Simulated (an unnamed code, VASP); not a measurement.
# TmBi in two plane-wave programs

Wanted: the spread between two codes on one cell, functional and k mesh. The cell is taken from a series of runs on this material, whose earlier steps may have relaxed, scaled, displaced or heated it; both programs get it as it stands.

Main program and level: unnamed code; plane waves, with VASP 6.6.1 beside it; PBEsol.

In doubt: a part-filled 4f shell, where there is one, can sit in one of many states, so energies may not be the lowest and differences between runs may mislead; derivatives with an open 4f shell can jump between states, which bears on forces and vibrations.

### 1. The starting structure

Symmetry: Fm-3m, No. 225, cubic system. Conventional cell: a = 6.268 Å, b = 6.268 Å, c = 6.268 Å, α = 90.00°, β = 90.00°, γ = 90.00°. Nearest to Tm lie 6 Bi at 3.13 Å. Nearest to Bi lie 6 Tm at 3.13 Å. Farther neighbours are not listed.

Coordinates:

```cif
data_structure
_symmetry_space_group_name_H-M 'P 1'
_symmetry_Int_Tables_number 1
_cell_length_a 4.4323
_cell_length_b 4.4323
_cell_length_c 4.4323
_cell_angle_alpha 60.000
_cell_angle_beta 60.000
_cell_angle_gamma 60.000
_cell_volume 61.57
loop_
_atom_site_label
_atom_site_type_symbol
_atom_site_fract_x
_atom_site_fract_y
_atom_site_fract_z
_atom_site_occupancy
Tm1 Tm 0.50000 0.50000 0.50000 1
Bi2 Bi 0.00000 0.00000 0.00000 1
```

### 2. The unnamed code: zone-centre phonons, PBEsol

The unnamed code runs on its default PAW (the set named soft_2) files.

Second derivatives magnify differences that forces hide, and they need a tight electronic threshold.

The input, input.yaml:

```yaml
crystal:
  lattice:
    - [0.0, 3.1341225162, 3.1341225162]
    - [3.1341225162, 0.0, 3.1341225162]
    - [3.1341225162, 3.1341225162, 0.0]
  atoms:
    - { symbol: Tm, position: [0.5, 0.5, 0.5], spin: 1.56 }
    - { symbol: Bi, position: [0.0, 0.0, 0.0] }
kpoints:
  mp_grid: { grid: [12, 12, 12] }
hamiltonian:
  xc: pbesol
scf:
  occupations: { method: gaussian, width: 0.15 }
output:
  eigenvalues: true
  populations: true
magnetization:
  spin_polarized: true
phonons:
  method: dfpt
  qmesh: [4, 4, 4]
  temperatures: { t_max: 1000, t_step: 50 }
  qpath:
    path:
      - [[0.0, 0.0, 0.0], [0.5, 0.0, 0.5], [0.625, 0.25, 0.625]]
      - [[0.375, 0.375, 0.75], [0.0, 0.0, 0.0], [0.5, 0.5, 0.5], [0.5, 0.25, 0.75], [0.5, 0.0, 0.5]]
    npoints: 10
```

Command:

```sh
> dft run input.yaml --threads 8 --pin off --max-ram 14336MiB --backend cpu --events-out ev --progress --plain --runs-dir out
```

Numbers of over 12 decimals in the logs are rounded to 6 here.

Log:

```text
Tm: projections on atomic orbitals take those of the free atom [Kr 4d10] 4f13 5s2 5p6 5d0 6s2, of charge +0.00 (hamiltonian.pseudopotentials.projection_atoms); the dataset's partial waves leave at most 2.0e-4 of an orbital's norm unspanned inside its sphere
Engine: dft, x86_64-unknown-linux-gnu
Pseudopotentials: kind: paw
Pseudopotential: Tm, paw, valence charge 23, recommended cutoff 420 eV (normal), Tm.paw
Pseudopotential: Bi, paw, valence charge 15, recommended cutoff 420 eV (normal), Bi.paw
Functional definition: PBEsol
  exchange = pbesol_x
  correlation = pbesol_c
Crystal: 2 atoms, lattice volume = 61.571 Å³
Basis set: ecut = 420 eV, 1243 PW (Γ), exchange–correlation on 60×60×60 points (8 copies of the dense FFT grid, shifted against one another)
Bands: 24, of which v1, the nominal top of the filled ones, is band 19 counted from 1 (18 counted from 0)
Symmetry: 48 space group operations
Space group: Fm-3m (ITA 225), of the structure as read, at distance tolerance 3.9e-5 Å
Magnetic group: BNS 225.116 (UNI 1618), of the structure as read, at distance tolerance 3.9e-5 Å
k-points: 72 of 1728
Non-local potential: Tm, projectors of the file, l = 0: 3, l = 1: 2, l = 2: 2, l = 3: 3
Non-local potential: Bi, projectors of the file, l = 0: 2, l = 1: 2, l = 2: 2, l = 3: 2
PAW form: soft (Blöchl's): semilocal exchange-correlation on the pseudo side does not see the compensation charge
PAW frozen core: Tm, regenerated for the run's functional, and the local potential with it (the file was generated under x = pbe(κ = 0.804, μ = 0.219515), c = pbe(β = 0.066725))
PAW frozen core: Bi, regenerated for the run's functional, and the local potential with it (the file was generated under x = pbe(κ = 0.804, μ = 0.219515), c = pbe(β = 0.066725))
PAW one-centre angular grid: Tm, 590 points (default); XC on 64 Gauss nodes
PAW one-centre angular grid: Bi, 590 points (default); XC on 64 Gauss nodes
Initial density: superposition of atomic densities (chi_scale 0.1, normalization cell, long waves kept (reshape's long-wave potential 0.00 eV rms))
Starting moments: Σ|m| = 1.56 μB on 1 of 2 sites
Initial wavefunctions: pseudopotential atomic-orbital guess
Functional: x = pbesol(κ = 0.804, μ = 0.123457), c = pbesol(β = 0.046)
SCF 1 converged in 25 iterations: F = -25038.990690 eV  dr2 = 2.56e-8
  greatest PAW one-centre occupation: 0.995 electrons in one spin orbital (limit 2), on the Tm atom at site 0 (counted from 0), in its partial waves of l = 0
Symmetry: 24 space group operations
k-points: 98 of 1728
Initial density: read from a saved state, or passed on in memory by an earlier SCF of this step, an earlier step, the calling program or the single point that the run made first
Starting moments: Σ|m| = 1.56 μB on 1 of 2 sites; this step starts from the density that it was given
Initial wavefunctions: those read from a saved state, or passed on in memory by an earlier step or the calling program
SCF 2 converged in 6 iterations: F = -25039.001963 eV  dr2 = 2.89e-10
SCF 3 converged in 2 iterations: F = -25039.001963 eV  dr2 = 1.07e-9
Symmetry: 6 space group operations
k-points: 294 of 1728
Stability of the state it starts from, as read at its close in the collinear treatment: not read negative (lowest Ritz value 0.32 of the free energy's curvature over one without interaction, by its minimisation under the symmetry group of the SCF that read it); nothing settles its magnetic order
iter 1 solved again at ethr=6.78e-8 eV; its pass at ethr=3.10e-3 eV (dr2=2.58e-5 eV) is discarded
SCF iter   1: F=—  HF=-25039.001961 eV  |F-HF|=—  |Δ(HF+E_count)|=         —  Δρ=1.25e-6 (↑5.09e-7 ↓1.25e-6)  dr2=4.38e-10  dr2_m=2.03e-10  M=1.507 μB ∫|m|=1.508 μB  β_m=0.65  ethr=6.78e-8  ⟨swp⟩=5.0  Hψ=39962  notcnv=0
eigensolver tolerance schedule: the retry pair's looser diagonalisation over-reported the residual by 58814.29 of it (diagonalisation noise at an unbounded share of the residual, at the tolerance the schedule requests for it); recorded, not acted on — ethr = c·dr2/N_el stays at c = 1.0e-1
preconditioner: auto → Kerker (q_TF=auto, 2.517 Å⁻¹)  [metal: Δε(μ)=0.001 eV  Ē_g=14.164 eV  σ=0.150 eV  W_gap=0.01  n_scr=14 (ndim 8)  ℏωp=28.4 eV  f_vac=0.000  D(μ)=10.77/eV (n_scr^D=168)]
spin=Collinear: Kerker preconditioning applied to the charge; magnetization (m = ρ↑ − ρ↓) channel mixes plain (no charge-response kernel on spin).
SCF iter   2: F=—  HF=-25039.001963 eV  |F-HF|=—  |Δ(HF+E_count)|=   1.47e-6  Δρ=1.63e-6 (↑4.03e-7 ↓1.63e-6)  dr2=1.18e-9  dr2_m=2.36e-10  M=1.507 μB ∫|m|=1.508 μB  β_m=0.30  ethr=1.15e-12  ⟨swp⟩=5.1  Hψ=19181  notcnv=0
SCF iter   3: F=—  HF=-25039.001963 eV  |F-HF|=—  |Δ(HF+E_count)|=  6.08e-10  Δρ=7.05e-7 (↑1.64e-7 ↓7.05e-7)  dr2=1.38e-10  dr2_m=7.32e-11  M=1.507 μB ∫|m|=1.508 μB  β_m=0.35  ethr=1.15e-12  ⟨swp⟩=2.6  Hψ=8869  notcnv=0
[...]
iter 1 solved again at ethr=7.26e-8 eV; its pass at ethr=3.10e-3 eV (dr2=2.76e-5 eV) is discarded
SCF iter   1: F=—  HF=-25039.001958 eV  |F-HF|=—  |Δ(HF+E_count)|=         —  Δρ=1.81e-6 (↑4.51e-7 ↓1.81e-6)  dr2=8.63e-10  dr2_m=4.58e-10  M=1.507 μB ∫|m|=1.508 μB  β_m=0.30  ethr=7.26e-8  ⟨swp⟩=4.9  Hψ=39721  notcnv=0
[...]
NSCF: frozen V_eff on 280 k-points
DFPT response loops at q = (0, 0, 0) (fractional): preconditioner auto → Kerker (q_TF=auto, 2.517 Å⁻¹) (partly filled bands, converged f_vac=0.000); β = 1.00, the filter's whole step (`scf.mixing.beta` (0.30) is not read by the response loops under this deck's `scf.mixing.preconditioner`; to damp them name `kerker` or `kerker_dos`, under which they read `scf.mixing.beta`, and type it under 1.00, their step now; both keys bind the ground state too); Broyden in place of MSR1
NSCF: frozen V_eff on 3456 k-points
DFPT response loops at q = (0, 0, 0.25) (fractional): mixed as the last ones told, above
NSCF: frozen V_eff on 1736 k-points
DFPT response loops at q = (0, 0, -0.5) (fractional): mixed as the last ones told, above
NSCF: frozen V_eff on 1020 k-points
DFPT response loops at q = (0, 0.25, 0.25) (fractional): mixed as the last ones told, above
NSCF: frozen V_eff on 3456 k-points
DFPT response loops at q = (0, 0.25, -0.5) (fractional): mixed as the last ones told, above
NSCF: frozen V_eff on 1872 k-points
DFPT response loops at q = (0, 0.25, -0.25) (fractional): mixed as the last ones told, above
NSCF: frozen V_eff on 560 k-points
DFPT response loops at q = (0, -0.5, -0.5) (fractional): mixed as the last ones told, above
NSCF: frozen V_eff on 1020 k-points
DFPT response loops at q = (0.25, -0.5, -0.25) (fractional): mixed as the last ones told, above
SCF converged after 9 iterations
Magnetization: 1.5069 μB (19.7535 up, 18.2465 down)
Absolute magnetization: 1.5064 μB (∫|ρ↑−ρ↓|, with the PAW one-centre terms)
Spin contamination: 0.0275 ħ² per cell (⟨S²⟩ above its minimum at these occupations)
Per-site moments (μB) at R_I (Å): [(1.431147, 1.292826), (0.031039, 1.292826)]
Free energy (F): -25039.001963 eV
Harris-Foulkes:  -25039.001963 eV  (|F-HF|=1.09e-11)
Internal energy: -25038.880816 eV  (E = F + TS)
E sigma→0 (E₀):  -25038.941389 eV
Entropy (-TS):   -0.121147 eV (-60.574 meV/atom)
Fermi energy:    11.017640 eV
--- Per-component energies (eV) ---
  E_band       = -75.126583
  E_kinetic    = 660.777356
  E_local      = -7771.586536  (includes V_loc(G=0)·N_el)
  E_nonlocal   = 2045.007183
  E_hartree    = 3129.561761
  E_xc         = -316.548552
  E_vxc        = -341.140875  (∫ρ·V_xc dr)
  E_paw        = -17952.806453  (= ΣΔE_a)
  E_vpaw       = -927.306520  (= ΣTr[D̂ρ^β])
  E_aug_tail   = -0.000489  (compensation charges beyond the density's cutoff)
  E_ewald      = -4834.422708
  E_core_change = 1.137623  (= ΣΔE_core)
  E_smearing   = -0.121147  (= −TS)
  E_closure    = 0.000000  (closes the sum)
  Σ components = -25039.001963   (vs F -25039.001963, Δ=0.00e0)
--- Band table (eV; the first three rows and the last of 196) ---
  k-point 0 ↑: bands = [... 15 lower, 9.7564, 9.8479, 12.6488, 12.6488, 12.6488, 13.4277, 13.4277, 13.4277, ... 1 higher]
  k-point 1 ↑: bands = [... 15 lower, 9.7565, 9.8493, 11.6501, 12.2248, 12.2248, 13.5110, 13.5889, 13.5889, ... 1 higher]
  k-point 2 ↑: bands = [... 15 lower, 9.7579, 9.8529, 10.4798, 11.5680, 11.5680, 13.5231, 13.8563, 13.8563, ... 1 higher]
  k-point 97 ↓: bands = [... 15 lower, 10.6500, 10.6533, 10.9736, 10.9776, 11.0454, 14.7050, 14.7089, 14.7904, ... 1 higher]
--- Phonons (Γ-DFPT): 2 representative perturbations + reference (Σ response iterations 6) ---
  ASR residual: 7.289e-5 → 0.000e0 eV/Å²; symmetrization residual: 1.980e-5 eV/Å²
  ASR residual per site (eV/Å²): 7.29e-5 6.18e-6
  Γ frequencies (cm⁻¹): 0.00 0.00 0.00 115.32 115.32 115.32
--- Phonons (arbitrary-q DFPT): 8 irreducible q on the 4×4×4 mesh ---
  q = [0.0000, 0.0000, 0.0000] (star 1, of the zone-centre solve; hermiticity 8.67e-6, symmetrization 2.03e-11): -0.00 -0.00 0.00 115.32 115.32 115.32
  q = [0.0000, 0.0000, 0.2500] (star 8, 2 solved perturbations on 1728 of 1728 k-point pairs: no pair is spared here; hermiticity 6.15e-6, symmetrization 1.25e-11): 43.03 43.03 49.70 105.81 106.24 106.24
  q = [0.0000, 0.0000, -0.5000] (star 4, 2 solved perturbations on 868 of 1728 k-point pairs; hermiticity 3.47e-7, symmetrization 9.30e-12): 77.29 77.29 78.58 83.17 83.17 91.18
  q = [0.0000, 0.2500, 0.2500] (star 6, 6 solved perturbations on 510 of 1728 k-point pairs; hermiticity 1.22e-5, symmetrization 1.12e-12): 20.80 21.33 76.04 85.81 116.91 117.22
  q = [0.0000, 0.2500, -0.5000] (star 24, 6 solved perturbations on 1728 of 1728 k-point pairs: no pair is spared here; hermiticity 1.78e-5, symmetrization 7.69e-14): 49.28 50.30 52.66 106.34 106.73 109.21
  q = [0.0000, 0.2500, -0.2500] (star 12, 6 solved perturbations on 936 of 1728 k-point pairs; hermiticity 1.04e-5, symmetrization 7.42e-13): 27.56 75.78 77.00 83.05 89.43 117.81
  q = [0.0000, -0.5000, -0.5000] (star 3, 6 solved perturbations on 280 of 1728 k-point pairs; hermiticity 1.22e-5, symmetrization 1.94e-12): 31.78 32.12 34.93 116.33 116.66 118.51
  q = [0.2500, -0.5000, -0.2500] (star 6, 6 solved perturbations on 510 of 1728 k-point pairs; hermiticity 1.57e-5, symmetrization 8.63e-13): 31.64 31.92 76.09 86.12 117.65 117.80
  sum rule: each row above includes the acoustic sum rule's correction from the zone centre's row sums; it moved no ω² by more than (0.34 cm⁻¹)²
  mesh force constants: q→R imaginary residual 6.88e-18; ASR residual 7.289e-5 → 0.000e0 eV/Å²; symmetrization residual 3.553e-15 eV/Å²
  interpolated dispersion: 62 rows × 6 modes
  density of states and harmonic sums: on the 20×20×20 q-mesh, interpolated from the force constants of a 4×4×4 supercell (no non-analytic term)
  largest difference from the sums on the solved wave vectors: F 1.68e-2 eV, S 2.08e-5 and C_V 4.01e-6 eV/K
  zero-point energy: 0.028820 eV/cell   skipped modes (ω ≤ 0): 3   left out of the sums: 6.25e-5 of the cell's modes: C_V's classical limit lies that fraction below 3 k_B per atom; for a crystal, a wire or a layer, F and S can be off by more, and a phonons.interpolated_qmesh denser along its periods is the remedy for the sampling
--- Löwdin populations: 2 sites ---
  site symbol       q [e]    m [muB]
     0     Tm     22.9711     1.4252
     1     Bi     14.9812     0.0764
  spilling = 0.001254 (of n_electrons = 38.000000)
```

Elapsed: 13 min, on 8 threads of Intel Xeon 6975P-C (Granite Rapids), shared host; peak memory 9.3 GiB.

(Continued in part 2 of 2.)

[Lines on the potential files, build, host, timing and source positions are cut from VASP's logs without a mark.]

[Logs are printed without paths, hosts, clocks, repeated set-up lines and the standing remarks that a program may print on its own settings, such as how far it seeks lower states.]

[Hosts, paths, dates, database ids (printed as entryN), source tags and the programs' standing remarks are cut or masked in the printed files.]

[VASP runs that did not converge can be left out without a line of their own.]
